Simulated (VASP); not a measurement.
## CaHCl in VASP 6.6.1, single-point calculation

INCAR

```
LREAL = .FALSE.
IBRION = -1
PREC = Accurate
NSW = 0
ENCUT = 520
ISMEAR = 1
NELM = 97
LASPH = .TRUE.
LWAVE = .FALSE.
EDIFF = 1E-7
SIGMA = 0.2
GGA = PE
ISIF = 2
NBANDS = 22
LCHARG = .FALSE.
```

KPOINTS

```
KPOINTS created by Atomic Simulation Environment
0
Gamma
6 6 4
0 0 0
```

POSCAR

```
Ca H  Cl
 1.0000000000000000
     3.9467483835000001    0.0000000000000000    0.0000000000000000
     0.0000000000000000    3.9467483835000001    0.0000000000000000
     0.0000000000000000    0.0000000000000000    6.5212989639999996
 Ca  H   Cl
   2   2   2
Cartesian
 -0.0000000000000000  1.9733741917499998  1.2735796701737849
  1.9733741917499998  0.0000000000000000  5.2477192938262158
 -0.0000000000000000 -0.0000000000000000  0.0000000000000000
  1.9733741917499998  1.9733741917499998  0.0000000000000000
  0.0000000000000000  1.9733741917499998  4.2326016205402786
  1.9733741917499998 -0.0000000000000000  2.2886973434597202
```

The recommended PBE PAW datasets give the neutral cell 36 valence electrons.

Command

```
mpirun -np 1 vasp_std
```

OSZICAR

```
N       E                     dE             d eps       ncg     rms          rms(c)
DAV:   1     0.317625025436E+03    0.31763E+03   -0.17470E+04  1328   0.152E+03
DAV:   2     0.406420064949E+01   -0.31356E+03   -0.30790E+03  1580   0.400E+02
DAV:   3    -0.230233218665E+02   -0.27088E+02   -0.27040E+02  2000   0.982E+01
DAV:   4    -0.242451283262E+02   -0.12218E+01   -0.12202E+01  2130   0.205E+01
DAV:   5    -0.242842802026E+02   -0.39152E-01   -0.39149E-01  1904   0.231E+00    0.778E+00
DAV:   6    -0.234700268412E+02    0.81425E+00   -0.10312E+00  1566   0.607E+00    0.459E+00
DAV:   7    -0.232319918315E+02    0.23804E+00   -0.15979E+00  1480   0.678E+00    0.121E+00
DAV:   8    -0.232479821305E+02   -0.15990E-01   -0.18497E-01  1656   0.266E+00    0.477E-01
DAV:   9    -0.232493867793E+02   -0.14046E-02   -0.33231E-02  1680   0.109E+00    0.345E-01
DAV:  10    -0.232490202730E+02    0.36651E-03   -0.72624E-03  1610   0.525E-01    0.104E-01
DAV:  11    -0.232490794200E+02   -0.59147E-04   -0.82473E-04  1738   0.176E-01    0.574E-02
DAV:  12    -0.232490865616E+02   -0.71416E-05   -0.40448E-04  1688   0.120E-01    0.552E-02
DAV:  13    -0.232490898992E+02   -0.33376E-05   -0.14526E-04  1624   0.666E-02    0.146E-02
DAV:  14    -0.232490907025E+02   -0.80334E-06   -0.19860E-05  1732   0.250E-02    0.110E-02
DAV:  15    -0.232490893966E+02    0.13059E-05   -0.61270E-06  1386   0.122E-02    0.174E-03
DAV:  16    -0.232490894726E+02   -0.75996E-07   -0.71573E-07  1444   0.466E-03
   1 F= -.23249089E+02 E0= -.23251989E+02  d E =0.869918E-02
```

From OUTCAR

```
k-points           NKPTS =     30   k-points in BZ     NKDIM =     30   number of bands    NBANDS=     22

   NELECT =      36.0000    total number of electrons

   dimension x,y,z NGX =    30 NGY =   30 NGZ =   50
   dimension x,y,z NGXF=    60 NGYF=   60 NGZF=  100

  energy-cutoff  :      520.00
  volume of cell :      101.58
      direct lattice vectors                 reciprocal lattice vectors
     3.946748384  0.000000000  0.000000000     0.253373132  0.000000000  0.000000000
     0.000000000  3.946748384  0.000000000     0.000000000  0.253373132  0.000000000
     0.000000000  0.000000000  6.521298964     0.000000000  0.000000000  0.153343683

 k-points in reciprocal lattice and weights: KPOINTS created by Atomic Simulation Env
   0.00000000  0.00000000  0.00000000       0.007
   0.16666667  0.00000000  0.00000000       0.028
   0.33333333  0.00000000  0.00000000       0.028
   0.50000000  0.00000000  0.00000000       0.014
   0.16666667  0.16666667  0.00000000       0.028
   0.33333333  0.16666667  0.00000000       0.056
   0.50000000  0.16666667  0.00000000       0.028
   0.33333333  0.33333333  0.00000000       0.028
   ...

 E-fermi :   1.7854

 k-point     1 :       0.0000    0.0000    0.0000
  band No.  band energies     occupation
      1     -37.2224      2.00000
      2     -37.2060      2.00000
      3     -18.3130      2.00000
      4     -18.2087      2.00000
      5     -18.2087      2.00000
      6     -18.1893      2.00000
      7     -18.1631      2.00000
      8     -18.1631      2.00000
      9     -12.5976      2.00000
     10     -11.9543      2.00000
     11      -2.1134      2.00000
     12      -0.6547      2.00000
     13      -0.6547      2.00000
     14      -0.2899      2.00000
     15       0.3735      2.00000
     16       0.3735      2.00000
     17       0.5004      2.00000
     18       1.6164      2.00136
     19       6.1768      0.00000
     20       6.6801      0.00000
     21       6.9262      0.00000
     22       6.9262      0.00000

 k-point     2 :       0.1667    0.0000    0.0000
  band No.  band energies     occupation
      1     -37.2201      2.00000
      2     -37.2059      2.00000
      3     -18.3030      2.00000
      4     -18.2420      2.00000
      5     -18.2033      2.00000
      6     -18.1914      2.00000
      7     -18.1838      2.00000
      8     -18.1638      2.00000
      9     -12.5178      2.00000
     10     -11.9559      2.00000
     11      -1.9355      2.00000
     12      -1.1621      2.00000
     13      -0.6112      2.00000
     14      -0.4367      2.00000
     15      -0.0296      2.00000
     16       0.2638      2.00000
     17       1.0668      2.00000
     18       1.6046      2.02414
     19       6.4476      0.00000
     20       6.4685      0.00000
     21       6.7295      0.00000
     22       6.7577      0.00000

 ...

  Total       -0.6598968     -0.6598968      0.9755459      0.0000000      0.0000000      0.0000000
  in kB      -10.4081514    -10.4081514     15.3866934      0.0000000      0.0000000      0.0000000
  external PRESSURE =      -1.8098698 kB  Pullay stress =       0.0000000 kB

 POSITION                                       TOTAL-FORCE (eV/Angst)
 -----------------------------------------------------------------------------------
      0.00000      1.97337      1.27358        -0.000000      0.000000     -0.038587
      1.97337      0.00000      5.24772         0.000000     -0.000000      0.038587
      0.00000      0.00000      0.00000        -0.000000     -0.000000     -0.000000
      1.97337      1.97337      0.00000        -0.000000     -0.000000     -0.000000
      0.00000      1.97337      4.23260         0.000000     -0.000000      0.016866
      1.97337      0.00000      2.28870        -0.000000      0.000000     -0.016866
 -----------------------------------------------------------------------------------
    total drift:                                0.000000      0.000000      0.000000

  FREE ENERGIE OF THE ION-ELECTRON SYSTEM (eV)
  ---------------------------------------------------
  free  energy   TOTEN  =       -23.2490894726 eV

  energy  without entropy=      -23.2577886493  energy(sigma->0) =      -23.25198920
```

It converged. Results: gap between bands v and c on the k mesh 3.99 eV; least direct gap on the k mesh 4.03 eV; pressure -0.2 GPa; largest force 0.04 eV/Å. Band v is the last that the valence electrons fill when counted band by band, and c is the next.

On sound settings PBE gives a gap of 3.99 eV on its mesh and a pressure of -0.2 GPa for the intended cell.

The run took about 56 s on one core of a shared host (Intel Xeon Platinum 8488C) and held 0.23 GiB at most.
